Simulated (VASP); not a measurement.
## Gap, carriers and strain in HfO2 (Fm-3m)

Wanted: where the band edges of HfO2 lie, how heavy the carriers are and how strain moves the gap. The start is a cell from a database of measured crystal structures.

Calculated with VASP 6.6.1; LDA; plane waves and PAW (Hf_pv, O), in the first sound run; inputs show where later runs differ.

## 1. Starting point

Symmetry: Fm-3m, No. 225, cubic system. The conventional cell has a = 5.115 Å, b = 5.115 Å, c = 5.115 Å, α = 90.00°, β = 90.00°, γ = 90.00°. Nearest to Hf lie 8 O at 2.21 Å. Nearest to O lie 4 Hf at 2.21 Å. Farther neighbours and most contacts between anions are not listed.

As a file:

```xyz
3
Lattice="0.0000 2.5575 2.5575 2.5575 0.0000 2.5575 2.5575 2.5575 0.0000" Properties=species:S:1:pos:R:3 pbc="T T T"
Hf    0.0000    0.0000    0.0000
O     1.2788    1.2788    1.2788
O     3.8363    3.8363    3.8363
```

## 2. Relaxation of the atoms

The cell is kept as given; the atoms are relaxed first, so that no residual force shifts the band edges.

Input file INCAR:

```
SYSTEM = HfO2
PREC = Accurate
ENCUT = 520
EDIFF = 1E-06
NELM = 100
ISMEAR = 0
SIGMA = 0.02
LREAL = .FALSE.
ALGO = Normal
GGA = CA
NBANDS = 17
LORBIT = 11
LWAVE = .FALSE.
LCHARG = .FALSE.
KPAR = 4
IBRION = 2
NSW = 40
ISIF = 2
EDIFFG = -0.005
```

Input file POSCAR:

```
HfO2
1.0
    0.0000000000      2.5575000000      2.5575000000
    2.5575000000      0.0000000000      2.5575000000
    2.5575000000      2.5575000000      0.0000000000
Hf O
1 2
Direct
    0.0000000000      0.0000000000      0.0000000000
    0.2500000000      0.2500000000      0.2500000000
    0.7500000000      0.7500000000      0.7500000000
```

Input file KPOINTS:

```
Automatic mesh
0
Gamma
10 10 10
0 0 0
```

PAW data sets: Hf_pv and O (LDA family, release 64).

Run with:

```
$ mpirun -np 4 vasp_std
```

Log:

```text
[banner, memory and clock lines left out]
running    4 mpi-ranks, on    1 nodes
 distrk:  each k-point on    1 cores,    4 groups
 distr:  one band on    1 cores,    1 groups

 POSCAR found type information on POSCAR HfO
 POSCAR found :  2 types and       3 ions
 LDA part: xc-table for (Slater(with rela. corr.)+CA(PZ))
 , standard interpolation
 POSCAR, INCAR and KPOINTS ok, starting setup
 FFT: planning ... GRIDC
 FFT: planning ... GRID_SOFT
 FFT: planning ... GRID
 WAVECAR not read
 entering main loop
       N       E                     dE             d eps       ncg     rms          rms(c)
DAV:   1     0.909514969590E+02    0.90951E+02   -0.12699E+04  1598   0.127E+03
DAV:   2    -0.348735473240E+02   -0.12583E+03   -0.12308E+03  2109   0.297E+02
DAV:   3    -0.385937118648E+02   -0.37202E+01   -0.37105E+01  1827   0.470E+01
DAV:   4    -0.386145530250E+02   -0.20841E-01   -0.20838E-01  2109   0.396E+00
DAV:   5    -0.386146930657E+02   -0.14004E-03   -0.14004E-03  1915   0.291E-01    0.468E+01
DAV:   6    -0.331710796703E+02    0.54436E+01   -0.23448E+01  1662   0.334E+01    0.416E+01
DAV:   7    -0.329923508093E+02    0.17873E+00   -0.84826E-01  1811   0.747E+00    0.290E+01
DAV:   8    -0.329349199521E+02    0.57431E-01   -0.35098E-01  1628   0.529E+00    0.880E+00
DAV:   9    -0.329108390544E+02    0.24081E-01   -0.64132E-02  1648   0.221E+00    0.245E+00
DAV:  10    -0.329105364805E+02    0.30257E-03   -0.26744E-03  2046   0.387E-01    0.750E-02
DAV:  11    -0.329105180711E+02    0.18409E-04   -0.14369E-04  1781   0.935E-02    0.754E-02
DAV:  12    -0.329105190617E+02   -0.99055E-06   -0.95380E-06  2065   0.233E-02
   1 F= -.32910519E+02 E0= -.32910519E+02  d E =-.329105E+02
 curvature:   0.00 expect dE= 0.000E+00 dE for cont linesearch  0.000E+00
 trial: gam= 0.00000 g(F)=  0.386E-48 g(S)=  0.000E+00 ort = 0.000E+00 (trialstep = 0.100E+01)
 search vector abs. value=  0.100E-09
 reached required accuracy - stopping structural energy minimisation
```

Wall time 3.4 s (4 MPI ranks of Intel Xeon 6975P-C (Granite Rapids), shared host); peak memory 0.58 GiB.

Lines that name or quote the potential files are left out of all logs, and their timing lines are given in words.

From OUTCAR (step 2):

```text
ion  position               nearest neighbor table
   1  0.000  0.000  0.000-   3 2.21   3 2.21   3 2.21   2 2.21   3 2.21   2 2.21   2 2.21   2 2.21

  LATTYP: Found a face centered cubic cell.
 ALAT       =     5.1150000000

 Subroutine GETGRP returns: Found 48 space group operations
 (whereof 48 operations were pure point group operations)

The static configuration has the point symmetry O_h .

 Found     47 irreducible k-points:

   k-points           NKPTS =     47   k-points in BZ     NKDIM =     47   number of bands    NBANDS=     17

   dimension x,y,z NGX =    28 NGY =   28 NGZ =   28
   dimension x,y,z NGXF=    56 NGYF=   56 NGZF=   56

   ENCUT  =  520.0 eV  38.22 Ry    6.18 a.u.   6.72  6.72  6.72*2*pi/ulx,y,z

   NELECT =      22.0000    total number of electrons

 k-points in reciprocal lattice and weights: Automatic mesh
   0.00000000  0.00000000  0.00000000       0.001
   0.10000000  0.00000000  0.00000000       0.008
   0.20000000  0.00000000  0.00000000       0.008
   0.30000000  0.00000000  0.00000000       0.008
   0.40000000  0.00000000  0.00000000       0.008
   0.50000000  0.00000000  0.00000000       0.004
   0.10000000  0.10000000  0.00000000       0.006
   0.20000000  0.10000000  0.00000000       0.024
   0.30000000  0.10000000  0.00000000       0.024
[...]
-0.30000000  0.40000000  0.20000000       0.024
  -0.30000000  0.50000000  0.20000000       0.012

 average (electrostatic) potential at core
       1 -38.0964       2 -70.8639       3 -70.8639

 E-fermi :   3.9815

 k-point     1 :       0.0000    0.0000    0.0000
  band No.  band energies     occupation
    ...
      7      -1.4221      2.00000
      8      -1.4221      2.00000
      9       3.2237      2.00000
     10       3.2237      2.00000
     11       3.2237      2.00000
     12       7.4444      0.00000
     13       7.4444      0.00000
     14       9.3013      0.00000
     15      13.8606      0.00000
     16      13.8606      0.00000
    ...

 k-point     2 :       0.1000    0.0000    0.0000
  band No.  band energies     occupation
    ...
      7      -1.3267      2.00000
      8      -1.1564      2.00000
      9       2.9145      2.00000
     10       3.0320      2.00000
     11       3.0320      2.00000
     12       7.6390      0.00000
     13       7.6390      0.00000
     14       9.7163      0.00000
     15      13.3940      0.00000
     16      13.6885      0.00000
    ...

 k-point     3 :       0.2000    0.0000    0.0000
  band No.  band energies     occupation
    ...
      7      -1.0720      2.00000
      8      -0.4779      2.00000
      9       2.2283      2.00000
     10       2.6239      2.00000
     11       2.6239      2.00000
     12       8.0112      0.00000
     13       8.0112      0.00000
     14      10.4592      0.00000
     15      12.6622      0.00000
     16      13.3207      0.00000
    ...

  Total       -4.0340546     -4.0340546     -4.0340546      0.0000000      0.0000000      0.0000000
  in kB     -193.1859010   -193.1859010   -193.1859010      0.0000000      0.0000000      0.0000000
  external PRESSURE =    -193.1859010 kB  Pullay stress =       0.0000000 kB

  energy-cutoff  :      520.00
  volume of cell :       33.46
      direct lattice vectors                 reciprocal lattice vectors
     0.000000000  2.557500000  2.557500000    -0.195503421  0.195503421  0.195503421
     2.557500000  0.000000000  2.557500000     0.195503421 -0.195503421  0.195503421
     2.557500000  2.557500000  0.000000000     0.195503421  0.195503421 -0.195503421

 POSITION                                       TOTAL-FORCE (eV/Angst)
 -----------------------------------------------------------------------------------
      0.00000      0.00000      0.00000         0.000000     -0.000000      0.000000
      1.27875      1.27875      1.27875        -0.000000     -0.000000     -0.000000
      3.83625      3.83625      3.83625         0.000000      0.000000      0.000000
 -----------------------------------------------------------------------------------
    total drift:                                0.000000      0.000000      0.000000

  FREE ENERGIE OF THE ION-ELECTRON SYSTEM (eV)
  ---------------------------------------------------
  free  energy   TOTEN  =       -32.9105190617 eV

  energy  without entropy=      -32.9105190617  energy(sigma->0) =      -32.91051906

 reached required accuracy - stopping structural energy minimisation

 total charge
# of ion       s       p       d       tot
------------------------------------------
    1        0.290   6.554   1.352   8.196
    2        1.548   3.511   0.000   5.059
    3        1.548   3.511   0.000   5.059
--------------------------------------------------
tot          3.386  13.577   1.352  18.315

[... 3 further parts left out ...]
```

CONTCAR:

```
HfO2
   1.00000000000000
     0.0000000000000000    2.5575000000000001    2.5575000000000001
     2.5575000000000001    0.0000000000000000    2.5575000000000001
     2.5575000000000001    2.5575000000000001    0.0000000000000000
  Hf              O
     1     2
Direct
     0.0000000000000000    0.0000000000000000    0.0000000000000000
     0.2500000000000000    0.2500000000000000    0.2500000000000000
     0.7500000000000000    0.7500000000000000    0.7500000000000000
```

The gap is read on the k-mesh alone, so it is an upper bound where the band edges lie off the mesh. Harder data sets than Hf_pv exist (the GW ones), and pressures, volumes and forces can shift noticeably with them. The run keeps the 48 symmetry operations of its start, so it cannot find a distortion of lower symmetry.

The forces vanish from the start, and no atom moves.

Numbers from this step:

```yaml
scf_cycles: 12
electrons: 22
bands: 17
irreducible_k_points: 47
symmetry_operations: 48
free_energy_toten: -32.91 eV
fermi_energy: 3.982 eV
pressure: -19.32 GPa
metallic: no
valence_top_at_k: 0.5, 0.5, 0
conduction_bottom_at_k: 0.5, 0.5, 0
least_direct_gap_at_k: 0.5, 0.5, 0
gap_on_the_k_mesh: 3.524 eV
least_direct_gap_on_the_k_mesh: 3.524 eV
```

## 3. Bands on a dense mesh

A dense even mesh and a path are solved together, since either alone can miss a band edge.

Changes to INCAR since step 2:

```diff
@@ -10,3 +10,3 @@
 GGA = CA
-NBANDS = 17
+NBANDS = 24
 LORBIT = 11
@@ -15,5 +15,2 @@
 KPAR = 4
-IBRION = 2
-NSW = 40
 ISIF = 2
-EDIFFG = -0.005
```

POSCAR is that of step 2.

Input file KPOINTS:

```
Automatic mesh
0
Gamma
14 14 14
0 0 0
```

Input file KPOINTS_OPT:

```
Line mode
24
Line-mode
Reciprocal
  0.00000000   0.00000000   0.00000000 GAMMA
  0.50000000   0.00000000   0.50000000 X

  0.50000000   0.00000000   0.50000000 X
  0.50000000   0.25000000   0.75000000 W

  0.50000000   0.25000000   0.75000000 W
  0.37500000   0.37500000   0.75000000 K

  0.37500000   0.37500000   0.75000000 K
  0.00000000   0.00000000   0.00000000 GAMMA

  0.00000000   0.00000000   0.00000000 GAMMA
  0.50000000   0.50000000   0.50000000 L

  0.50000000   0.50000000   0.50000000 L
  0.62500000   0.25000000   0.62500000 U

  0.62500000   0.25000000   0.62500000 U
  0.50000000   0.25000000   0.75000000 W

  0.50000000   0.25000000   0.75000000 W
  0.50000000   0.50000000   0.50000000 L

  0.50000000   0.50000000   0.50000000 L
  0.37500000   0.37500000   0.75000000 K

  0.62500000   0.25000000   0.62500000 U
  0.50000000   0.00000000   0.50000000 X
```

Run with:

```
$ mpirun -np 4 vasp_std
```

Log:

```text
[... set-up lines as in an earlier step ...]
 entering main loop
       N       E                     dE             d eps       ncg     rms          rms(c)
DAV:   1     0.814076520671E+02    0.81408E+02   -0.11679E+04  4992   0.899E+02
DAV:   2    -0.350360992045E+02   -0.11644E+03   -0.11175E+03  6224   0.242E+02
DAV:   3    -0.386015449953E+02   -0.35654E+01   -0.35554E+01  6008   0.352E+01
DAV:   4    -0.386145979216E+02   -0.13053E-01   -0.13053E-01  5544   0.241E+00
DAV:   5    -0.386146594668E+02   -0.61545E-04   -0.61545E-04  6064   0.148E-01    0.468E+01
DAV:   6    -0.331784249756E+02    0.54362E+01   -0.15196E+01  5176   0.236E+01    0.410E+01
DAV:   7    -0.329951511875E+02    0.18327E+00   -0.64052E-01  5768   0.503E+00    0.291E+01
DAV:   8    -0.329449588603E+02    0.50192E-01   -0.37233E-01  5384   0.417E+00    0.108E+01
DAV:   9    -0.329108030163E+02    0.34156E-01   -0.69891E-02  5160   0.185E+00    0.339E+00
DAV:  10    -0.329105224536E+02    0.28056E-03   -0.17567E-03  6280   0.256E-01    0.573E-01
DAV:  11    -0.329104822287E+02    0.40225E-04   -0.16272E-04  5128   0.905E-02    0.182E-01
DAV:  12    -0.329104807707E+02    0.14579E-05   -0.55084E-06  6096   0.149E-02    0.239E-02
DAV:  13    -0.329104808668E+02   -0.96047E-07   -0.14257E-07  2912   0.250E-03
   1 F= -.32910481E+02 E0= -.32910481E+02  d E =-.117370E-41
 Start KPOINTS_OPT (optional k-point list driver)
k-point batch [1-104\240]
       N       E                     dE             ncg
DAV:   1    -0.832113102568E+04   -0.73565E+05     5024
DAV:   2    -0.198934888614E+05   -0.11572E+05     6288
DAV:   3    -0.202598789030E+05   -0.36639E+03     5872
DAV:   4    -0.202612862441E+05   -0.14073E+01     5712
DAV:   5    -0.202612932264E+05   -0.69823E-02     5920
DAV:   6    -0.202612932801E+05   -0.53720E-04     5632
DAV:   7    -0.202612932806E+05   -0.47068E-06     4424
[...]
k-point batch [209-240\240]
       N       E                     dE             ncg
DAV:   1     0.584243165345E+05   -0.30779E+05     1536
DAV:   2     0.547629510015E+05   -0.36614E+04     1992
DAV:   3     0.546393779845E+05   -0.12357E+03     1680
DAV:   4     0.546389044826E+05   -0.47350E+00     1872
DAV:   5     0.546389021340E+05   -0.23486E-02     1728
DAV:   6     0.546389021157E+05   -0.18317E-04     1816
DAV:   7     0.546389021156E+05   -0.16447E-06     1280
```

The job ended after 17 s (4 MPI ranks; peak memory 0.93 GiB).

From OUTCAR (step 3):

```text
The static configuration has the point symmetry O_h .

 Found    104 irreducible k-points:

   k-points           NKPTS =    104   k-points in BZ     NKDIM =    104   number of bands    NBANDS=     24

   NELECT =      22.0000    total number of electrons

 E-fermi :   4.0080

 k-point     1 :       0.0000    0.0000    0.0000
  band No.  band energies     occupation
    ...
      7      -1.4221      2.00000
      8      -1.4221      2.00000
      9       3.2237      2.00000
     10       3.2237      2.00000
     11       3.2237      2.00000
     12       7.4445      0.00000
     13       7.4445      0.00000
     14       9.3014      0.00000
     15      13.8606      0.00000
     16      13.8606      0.00000
    ...

 k-point     2 :       0.0714    0.0000    0.0000
  band No.  band energies     occupation
    ...
      7      -1.3728      2.00000
      8      -1.2839      2.00000
      9       3.0589      2.00000
     10       3.1212      2.00000
     11       3.1212      2.00000
     12       7.5495      0.00000
     13       7.5495      0.00000
     14       9.5240      0.00000
     15      13.6074      0.00000
     16      13.7687      0.00000
    ...

  Total       -4.0315226     -4.0315226     -4.0315226      0.0000000     -0.0000000      0.0000000
  in kB     -193.0646463   -193.0646463   -193.0646463      0.0000000     -0.0000000      0.0000000
  external PRESSURE =    -193.0646463 kB  Pullay stress =       0.0000000 kB

 POSITION                                       TOTAL-FORCE (eV/Angst)
 -----------------------------------------------------------------------------------
      0.00000      0.00000      0.00000         0.000000     -0.000000      0.000000
      1.27875      1.27875      1.27875         0.000000      0.000000      0.000000
      3.83625      3.83625      3.83625        -0.000000     -0.000000     -0.000000
 -----------------------------------------------------------------------------------
    total drift:                                0.000000      0.000000      0.000000

  FREE ENERGIE OF THE ION-ELECTRON SYSTEM (eV)
  ---------------------------------------------------
  free  energy   TOTEN  =       -32.9104808668 eV

  energy  without entropy=      -32.9104808668  energy(sigma->0) =      -32.91048087

[... 7 parts as in an earlier step ...]

[... 6 further parts left out ...]
```

Numbers from this step:

```
SCF cycles                        : 13
bands                             : 24
irreducible k-points              : 104
Fermi energy                      : 4.008 eV
pressure                          : -19.31 GPa
least gap on mesh and path        : 3.524 eV
least direct gap on mesh and path : 3.524 eV
valence top at k                  : 0.5, 0, 0.5
```

Electronic bands along the path, in eV, zero at the valence-band top; v1 is the highest filled band, c1 the lowest empty one:

| point | v4 | v3 | v2 | v1 | c1 | c2 | c3 | c4 |
| --- | --- | --- | --- | --- | --- | --- | --- | --- |
| Γ | -5.25 | -0.60 | -0.60 | -0.60 | 3.62 | 3.62 | 5.48 | 10.04 |
| 0.48 of the way | -3.86 | -3.17 | -0.65 | -0.65 | 4.23 | 4.27 | 7.71 | 8.54 |
| X | -3.42 | -1.51 | -1.51 | 0.00 | 3.52 | 5.19 | 6.35 | 7.85 |
| 0.52 of the way | -3.15 | -1.85 | -1.44 | -0.10 | 3.98 | 5.11 | 6.45 | 7.38 |
| W | -2.52 | -2.52 | -1.37 | -0.20 | 4.56 | 4.85 | 6.79 | 6.79 |
| 0.52 of the way | -2.96 | -2.27 | -1.32 | -0.28 | 4.25 | 5.02 | 6.64 | 7.10 |
| K | -3.31 | -2.20 | -1.29 | -0.33 | 4.06 | 5.12 | 6.63 | 7.24 |
| 0.52 of the way | -3.28 | -2.72 | -2.15 | -0.58 | 4.10 | 4.72 | 6.91 | 8.22 |
| Γ | -5.25 | -0.60 | -0.60 | -0.60 | 3.62 | 3.62 | 5.48 | 10.04 |
| 0.48 of the way | -3.98 | -1.89 | -1.36 | -1.36 | 4.30 | 4.30 | 6.74 | 8.81 |
| L | -3.03 | -2.70 | -1.81 | -1.81 | 4.33 | 4.33 | 6.69 | 8.71 |
| 0.48 of the way | -3.86 | -2.07 | -1.71 | -1.28 | 4.27 | 4.68 | 6.69 | 7.98 |
| U | -3.31 | -2.20 | -1.29 | -0.33 | 4.06 | 5.12 | 6.63 | 7.24 |
| 0.48 of the way | -2.96 | -2.27 | -1.32 | -0.28 | 4.25 | 5.02 | 6.64 | 7.10 |
| W | -2.52 | -2.52 | -1.37 | -0.20 | 4.56 | 4.85 | 6.79 | 6.79 |
| 0.48 of the way | -3.42 | -2.22 | -1.25 | -1.23 | 4.34 | 4.73 | 6.71 | 7.71 |
| L | -3.03 | -2.70 | -1.81 | -1.81 | 4.33 | 4.33 | 6.69 | 8.71 |
| 0.52 of the way | -3.81 | -2.10 | -1.59 | -1.22 | 4.26 | 4.74 | 6.69 | 7.89 |
| K | -3.31 | -2.20 | -1.29 | -0.33 | 4.06 | 5.12 | 6.63 | 7.24 |
| jump to U | -3.31 | -2.20 | -1.29 | -0.33 | 4.06 | 5.12 | 6.63 | 7.24 |
| 0.48 of the way | -3.40 | -1.71 | -1.44 | -0.07 | 3.76 | 5.17 | 6.41 | 7.58 |
| X | -3.42 | -1.51 | -1.51 | 0.00 | 3.52 | 5.19 | 6.35 | 7.85 |

Of the projections kept (Hf, O), the largest for each band there; the rest of the weight can lie on other orbitals:

| point | v4 | v3 | v2 | v1 | c1 | c2 | c3 | c4 |
| --- | --- | --- | --- | --- | --- | --- | --- | --- |
| Γ | O 0.64 | O 0.95 | O 0.95 | O 0.95 | Hf 1.00 | Hf 1.00 | O 0.52 | Hf 0.69 |
| X | O 0.77 | O 0.75 | O 0.75 | O 1.00 | Hf 0.83 | Hf 1.00 | Hf 0.86 | Hf 0.80 |
| W | O 0.77 | O 0.77 | O 0.74 | O 1.00 | Hf 0.72 | Hf 0.97 | Hf 0.86 | Hf 0.86 |
| K | O 0.76 | O 0.73 | O 0.79 | O 0.97 | Hf 0.80 | Hf 0.94 | Hf 0.85 | Hf 0.84 |
| Γ | O 0.64 | O 0.95 | O 0.95 | O 0.95 | Hf 1.00 | Hf 1.00 | O 0.52 | Hf 0.69 |
| L | O 0.80 | O 0.85 | O 0.86 | O 0.86 | Hf 0.97 | Hf 0.97 | Hf 0.90 | O 0.76 |

At this level the gap is 3.52 eV. At -19.3 GPa the cell is away from the equilibrium volume of this level: left free, it would shrink.

(Part 1 of 8 ends here.)

[Lines on the potential files, build, host, timing and source positions are cut from VASP's logs without a mark.]

[Logs are printed without paths, hosts, clocks, repeated set-up lines and the standing remarks that a program may print on its own settings, such as how far it seeks lower states.]

[Hosts, paths, dates, database ids (printed as entryN), source tags and the programs' standing remarks are cut or masked in the printed files.]

[In band tables of VASP the shares of atoms and orbitals are scaled to a sum of 1 inside the atoms' spheres.]

[Gaps and slopes under strain along one axis are those of the sampled path and mesh points; where strain splits equal valleys, another of them can be the edge.]
